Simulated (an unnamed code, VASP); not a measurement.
# NaZnF3 (Pnma): VASP beside the unnamed code, part 2 of 2

Wanted: the spread between two codes on one cell, functional and k mesh. The cell is taken from a series of runs on this material, whose earlier steps may have relaxed, scaled, displaced or heated it; both programs get it as it stands.

VASP 6.6.1 and the unnamed code.

So far: Set-up; VASP: relaxation of cell and atoms, r2SCAN.

### Step 3. The unnamed code: relaxation of cell and atoms, r2SCAN

Level of this step: the unnamed code beside VASP: Kohn-Sham DFT, plane waves, r2SCAN (unnamed code).

The unnamed code runs on its default PAW (the set named soft_2) files.

The same cell, functional and mesh now go to the unnamed code.

input.yaml reads:

```yaml
crystal:
  lattice:
    - [5.5832596, 0.0, 0.0]
    - [0.0, 7.7017157, 0.0]
    - [0.0, 0.0, 5.3505156]
  atoms:
    - { symbol: Na, position: [0.93754469, 0.75, 0.01888281] }
    - { symbol: Na, position: [0.56245531, 0.25, 0.51888281] }
    - { symbol: Na, position: [0.43754469, 0.75, 0.48111719] }
    - { symbol: Na, position: [0.06245531, 0.25, 0.98111719] }
    - { symbol: Zn, position: [0.0, 0.5, 0.5] }
    - { symbol: Zn, position: [0.5, 0.5, 0.0] }
    - { symbol: Zn, position: [0.5, 0.0, 0.0] }
    - { symbol: Zn, position: [0.0, 0.0, 0.5] }
    - { symbol: F, position: [0.30140205, 0.44189527, 0.69411441] }
    - { symbol: F, position: [0.19859795, 0.55810473, 0.19411441] }
    - { symbol: F, position: [0.80140205, 0.05810473, 0.80588559] }
    - { symbol: F, position: [0.69859795, 0.94189527, 0.30588559] }
    - { symbol: F, position: [0.69859795, 0.55810473, 0.30588559] }
    - { symbol: F, position: [0.80140205, 0.44189527, 0.80588559] }
    - { symbol: F, position: [0.19859795, 0.94189527, 0.19411441] }
    - { symbol: F, position: [0.30140205, 0.05810473, 0.69411441] }
    - { symbol: F, position: [0.45928356, 0.25, 0.1113699] }
    - { symbol: F, position: [0.04071644, 0.75, 0.6113699] }
    - { symbol: F, position: [0.95928356, 0.25, 0.3886301] }
    - { symbol: F, position: [0.54071644, 0.75, 0.8886301] }
basis:
  ecutwfc: 500
  xc_grid: 2
hamiltonian:
  xc: r2scan
kpoints:
  mp_grid: { grid: [5, 4, 5] }
scf:
  occupations: { method: fixed }
  max_iter: 100
relax:
  f_tol: 0.005
  max_steps: 60
  cell: {}
output:
  forces: true
  stress: true
checkpoint:
  write: "../cell.run"
  compress: false
  write_wavefunctions: false
  write_every: 100000
```

On the command line:

```console
$ dft run input.yaml --threads 4 --pin off --max-ram 7536MiB --backend cpu --events-out ev --progress --plain --runs-dir out
```

Numbers of over 12 decimals in the logs are rounded to 6 here.

Output:

```text
Engine: dft, x86_64-unknown-linux-gnu
Pseudopotentials: kind: paw
Pseudopotential: Na, paw, valence charge 9, recommended cutoff 500 eV (meta_gga), Na.paw
Pseudopotential: Zn, paw, valence charge 12, recommended cutoff 500 eV (meta_gga), Zn.paw
Pseudopotential: F, paw, valence charge 7, recommended cutoff 500 eV (meta_gga), F.paw
Functional definition: r2SCAN
  parameter k0 = 0.174
  parameter k1 = 0.065
  parameter a1 = 4.9479
  exchange = r2scan_x(k0 = k0, k1 = k1, a1 = a1)
  correlation = r2scan_c
Crystal: 20 atoms, lattice volume = 230.076 Å³
Basis set: ecut = 500 eV, 5803 PW (Γ), exchange–correlation on 90×120×80 points (8 copies of the dense FFT grid, shifted against one another)
Bands: 104, of which v1, the nominal top of the filled ones, is band 84 counted from 1 (83 counted from 0)
Symmetry: 8 space group operations
Space group: Pnma (ITA 62), of the structure as read, at distance tolerance 6.1e-5 Å
k-points: 27 of 100
Non-local potential: Na, projectors of the file, l = 0: 3, l = 1: 2, l = 2: 1
Non-local potential: Zn, projectors of the file, l = 0: 2, l = 1: 2, l = 2: 3, l = 3: 1
Non-local potential: F, projectors of the file, l = 0: 2, l = 1: 2, l = 2: 1
PAW form: soft (Blöchl's): semilocal exchange-correlation on the pseudo side does not see the compensation charge
PAW frozen core: Na, regenerated for the run's functional (the file was generated under x = pbe(κ = 0.804, μ = 0.219515), c = pbe(β = 0.066725))
PAW frozen core: Zn, regenerated for the run's functional (the file was generated under x = pbe(κ = 0.804, μ = 0.219515), c = pbe(β = 0.066725))
PAW frozen core: F, regenerated for the run's functional (the file was generated under x = pbe(κ = 0.804, μ = 0.219515), c = pbe(β = 0.066725))
PAW one-centre angular grid: Na, 302 points (default); XC on 339 of its mesh's 2595 points in the sphere
PAW one-centre angular grid: Zn, 590 points (default); XC on 261 of its mesh's 2673 points in the sphere
PAW one-centre angular grid: F, 302 points (default); XC on 160 Gauss nodes
Initial density: superposition of atomic densities (neutral atoms: chi_scale 0, normalization atom), corrected by the library's trained network
Initial wavefunctions: pseudopotential atomic-orbital guess
Functional: x = r2scan, c = r2scan; τ floored in thin density (d = 2e-4 eV/Å³)
SCF iter   1: F=—  HF=-28994.630622 eV  |F-HF|=—  |Δ(HF+E_count)|=         —  Δρ=1.42e-2  dr2=2.37e-1  dr2_τ=3.39e-1  ethr=1.77e-3  ⟨swp⟩=5.0  Hψ=8679  notcnv=0  defer=484
preconditioner: auto → Resta (q_TF=auto, 2.589 Å⁻¹)  ε∞=3.3  [insulator: Δε(μ)=4.862 eV  Ē_g=20.400 eV  n_scr=62 (ndim 8)  ℏωp=31.0 eV  f_vac=0.101  ε∞_Penn≈3.3]
SCF iter   2: F=—  HF=-28994.814642 eV  |F-HF|=—  |Δ(HF+E_count)|=   1.84e-1  Δρ=4.23e-3  dr2=2.18e-2  dr2_τ=4.00e-3  ethr=1.41e-4  ⟨swp⟩=2.6  Hψ=5068  notcnv=0  defer=485
SCF iter   3: F=—  HF=-28994.812902 eV  |F-HF|=—  |Δ(HF+E_count)|=   1.74e-3  Δρ=3.07e-3  dr2=8.80e-3  dr2_τ=7.39e-4  ethr=1.30e-5  ⟨swp⟩=2.0  Hψ=3942  notcnv=0  defer=486
SCF iter   4: F=—  HF=-28994.811620 eV  |F-HF|=—  |Δ(HF+E_count)|=   1.28e-3  Δρ=4.43e-4  dr2=4.44e-4  dr2_τ=6.57e-5  ethr=5.24e-6  ⟨swp⟩=2.0  Hψ=3729  notcnv=0  defer=486
SCF iter   5: F=—  HF=-28994.811554 eV  |F-HF|=—  |Δ(HF+E_count)|=   6.55e-5  Δρ=1.52e-4  dr2=2.25e-5  dr2_τ=5.25e-6  ethr=2.64e-7  ⟨swp⟩=2.0  Hψ=4452  notcnv=0  defer=460
SCF iter   6: F=—  HF=-28994.811425 eV  |F-HF|=—  |Δ(HF+E_count)|=   1.29e-4  Δρ=4.57e-5  dr2=4.25e-6  dr2_τ=4.51e-7  ethr=1.34e-8  ⟨swp⟩=2.0  Hψ=3940  notcnv=0  defer=409
SCF iter   7: F=—  HF=-28994.811426 eV  |F-HF|=—  |Δ(HF+E_count)|=   7.37e-7  Δρ=6.80e-6  dr2=1.18e-7  dr2_τ=2.96e-9  ethr=2.53e-9  ⟨swp⟩=2.2  Hψ=4366  notcnv=0  defer=409
SCF iter   8: F=-28994.811426 eV  HF=-28994.811426 eV  |F-HF|=6.52e-9  |Δ(HF+E_count)|=   1.32e-7  Δρ=3.33e-6  dr2=1.98e-8  dr2_τ=1.49e-9  ethr=5.95e-11  ⟨swp⟩=4.0  Hψ=9720  notcnv=0
SCF 1 converged in 8 iterations: F = -28994.811426 eV  dr2 = 1.98e-8
  greatest PAW one-centre occupation: 1.000 electrons in one spin orbital (limit 2), on the Na atom at site 3 (counted from 0), in its partial waves of l = 0
relax step   1: F+E_penalty+E_count = -28994.81142572 eV  Δ(F+E_penalty+E_count) = +0.000e0 eV  max|allowed force component| = 3.010e-2 eV/Å  Δτ_max = 0.0000 Å  P = +0.180 GPa  Ω = 230.076 Å³  (8 SCF iters, dr2 threshold 1.00e-7 eV, accepted)
[...]
relax step   2: F+E_penalty+E_count = -28994.81282739 eV  Δ(F+E_penalty+E_count) = -1.402e-3 eV  max|allowed force component| = 2.201e-2 eV/Å  Δτ_max = 0.0039 Å  P = +0.115 GPa  Ω = 230.418 Å³  energy of the carried Pulay correction = -2.995e-4 eV  (6 SCF iters, dr2 threshold 1.39e-7 eV, accepted)
[...]
relax step   3: F+E_penalty+E_count = -28994.81407103 eV  Δ(F+E_penalty+E_count) = -1.244e-3 eV  max|allowed force component| = 3.074e-3 eV/Å  Δτ_max = 0.0117 Å  P = -0.011 GPa  Ω = 231.214 Å³  energy of the carried Pulay correction = -9.931e-4 eV  (7 SCF iters, dr2 threshold 5.48e-8 eV, accepted)
[...]
relax step   4: F+E_penalty+E_count = -28994.81500344 eV  Δ(F+E_penalty+E_count) = -9.324e-4 eV  max|allowed force component| = 3.053e-3 eV/Å  Δτ_max = 0.0000 Å  P = -0.014 GPa  Ω = 231.214 Å³  stress off target by 4.10e-2 GPa  SCF on the basis re-selected at this cell (its energy is not comparable with the rows above)  (6 SCF iters)
basis re-selected at this cell: Δ(F+E_penalty+E_count) = -9.324e-4 eV, ΔP = -0.003 GPa vs the last step (what re-selecting the basis moved, of the pressure what is left beyond the Pulay correction that the steps carried, after the strain that the cell walked since its last selection, with what the two solves' SCF thresholds leave and, on support functions, any second-order correction that the steps lacked; it is no m [...]
SCF converged after 6 iterations
Free energy (F): -28994.815003 eV
Harris-Foulkes:  -28994.815003 eV  (|F-HF|=1.82e-11)
Internal energy: -28994.815003 eV  (E = F + TS)
E sigma→0 (E₀):  -28994.815003 eV
Fermi energy:    3.097176 eV
--- Per-component energies (eV) ---
  E_band       = -1247.830064
  E_kinetic    = 3509.891725
  E_local      = -18116.086334  (includes V_loc(G=0)·N_el)
  E_nonlocal   = 3854.236392
  E_hartree    = 6974.345241
  E_xc         = -1590.696526
  E_vxc        = -1825.205423  (∫ρ·V_xc dr)
  E_paw        = -10947.170714  (= ΣΔE_a)
  E_vpaw       = -2752.401725  (= ΣTr[D̂ρ^β])
  E_aug_tail   = 0.012121  (compensation charges beyond the density's cutoff)
  E_vtau       = 133.032557  (kinetic-family band-sum trace: ∫τ·v_τ [+ j·A + Jᵃ·Aᵃ] dr)
  E_ewald      = -12678.134666
  E_core_change = -1.212242  (= ΣΔE_core)
  E_smearing   = -0.000000  (= −TS)
  E_closure    = -0.000000  (closes the sum)
  Σ components = -28994.815003   (vs F -28994.815003, Δ=0.00e0)
--- Forces (eV/Å), atoms counted from 1 ---
  atom   1  Na     0.00305319     0.00000000     0.00068437
  atom   2  Na    -0.00305319    -0.00000000     0.00068437
  atom   3  Na     0.00305319     0.00000000    -0.00068437
  atom   4  Na    -0.00305319    -0.00000000    -0.00068437
  atom   5  Zn     0.00000000     0.00000000     0.00000000
  atom   6  Zn     0.00000000    -0.00000000     0.00000000
  atom   7  Zn    -0.00000000    -0.00000000    -0.00000000
  atom   8  Zn     0.00000000    -0.00000000    -0.00000000
  atom   9  F     -0.00082803     0.00096222    -0.00056421
  atom  10  F      0.00082803    -0.00096222    -0.00056421
  atom  11  F     -0.00082803    -0.00096222     0.00056421
  atom  12  F      0.00082803     0.00096222     0.00056421
  atom  13  F      0.00082803    -0.00096222     0.00056421
  atom  14  F     -0.00082803     0.00096222     0.00056421
  atom  15  F      0.00082803     0.00096222    -0.00056421
  atom  16  F     -0.00082803    -0.00096222    -0.00056421
  atom  17  F      0.00160491    -0.00000000    -0.00223618
  atom  18  F     -0.00160491     0.00000000    -0.00223618
  atom  19  F      0.00160491    -0.00000000     0.00223618
  atom  20  F     -0.00160491     0.00000000     0.00223618
  max |Σ_I F_I| component: 4.34e-19 eV/Å
--- Stress (GPa, compression-positive) ---
        0.012052       0.000000      -0.000000
        0.000000      -0.041049      -0.000000
       -0.000000      -0.000000      -0.011975
  P = ⅓ Tr σ = -0.0137 GPa (-0.137 kbar)
--- Relaxed structure (3 steps of the walk, 3 accepted, 1 SCFs on fresh bases) ---
  F+E_penalty+E_count = -28994.81500344 eV   max|allowed force component| = 3.053e-3 eV/Å   (the final SCF, on the basis selected at the relaxed cell)
  cell:  # Å, volume = 231.2140 Å³
    - [5.583565, 0.0, 0.0]
    - [0.0, 7.720815, 0.0]
    - [0.0, 0.0, 5.363391]
  atoms:
    - { symbol: Na, position: [0.938367, 0.750000, 0.017952] }
    - { symbol: Na, position: [0.561633, 0.250000, 0.517952] }
    - { symbol: Na, position: [0.438367, 0.750000, 0.482048] }
    - { symbol: Na, position: [0.061633, 0.250000, 0.982048] }
    - { symbol: Zn, position: [0, 0.500000, 0.5] }
    - { symbol: Zn, position: [0.5, 0.500000, 0.0] }
    - { symbol: Zn, position: [0.5, 0, 0.0] }
    - { symbol: Zn, position: [0, 0, 0.5] }
    - { symbol: F, position: [0.300361, 0.443155, 0.695365] }
    - { symbol: F, position: [0.199639, 0.556845, 0.195365] }
    - { symbol: F, position: [0.800361, 0.056845, 0.804635] }
    - { symbol: F, position: [0.699639, 0.943155, 0.304635] }
    - { symbol: F, position: [0.699639, 0.556845, 0.304635] }
    - { symbol: F, position: [0.800361, 0.443155, 0.804635] }
    - { symbol: F, position: [0.199639, 0.943155, 0.195365] }
    - { symbol: F, position: [0.300361, 0.056845, 0.695365] }
    - { symbol: F, position: [0.460561, 0.250000, 0.108837] }
    - { symbol: F, position: [0.039439, 0.750000, 0.608837] }
    - { symbol: F, position: [0.960561, 0.250000, 0.391163] }
    - { symbol: F, position: [0.539439, 0.750000, 0.891163] }
```

The job ended after 75 s (4 threads of Intel Xeon Platinum 8488C (Sapphire Rapids), shared host).

In the SCF lines HF is the Harris–Foulkes energy and dr2 the Hartree energy of the density residual, in eV; the loop may stop once dr2 is under the threshold and the program's other checks hold. Hψ counts applications of the Hamiltonian.

### Step 4. Differences

Known differences besides the potentials themselves: VASP keeps PBE cores, the unnamed code makes them for the functional; fixed occupations in the unnamed code, narrow Gaussian smearing in VASP; the data sets hold 168 valence electrons in the unnamed code (on its default PAW (the set named soft_2) files) and 160 in VASP; the cutoff is 500 eV in the unnamed code and 660 eV in VASP; the unnamed code adds a Pulay correction to the stress that steers its cell, VASP none. Total energies have different zeros and are not compared.

Both answers:

| quantity | unnamed code | VASP | difference |
| --- | --- | --- | --- |
| volume (Å³) | 231.21 | 229.86 | +0.59 % |
| edge a after relaxation, in the typed setting (Å) | 5.584 | 5.591 | -0.13 % |
| edge b after relaxation, in the typed setting (Å) | 7.721 | 7.700 | +0.28 % |
| edge c after relaxation, in the typed setting (Å) | 5.363 | 5.340 | +0.45 % |

### Step 5. What came out

```yaml
difference_in_volume_relaxation_of_cell_and_atoms_r2scan: 0.59 %
```

What this shows: The difference in volume is 0.59 % (relaxation of cell and atoms, r2SCAN), within the 1.2 % picked in this series as the mark of a large difference, as far as the stopping tolerances let one tell. The data sets hold unlike numbers of valence electrons (168 in the unnamed code and 160 in VASP), so part of the differences may come from the potentials. How closely two codes agree says nothing of how well the functional describes the real material.

[Lines on the potential files, build, host, timing and source positions are cut from VASP's logs without a mark.]

[Logs are printed without paths, hosts, clocks, repeated set-up lines and the standing remarks that a program may print on its own settings, such as how far it seeks lower states.]

[Hosts, paths, dates, database ids (printed as entryN), source tags and the programs' standing remarks are cut or masked in the printed files.]

[VASP runs that did not converge can be left out without a line of their own.]
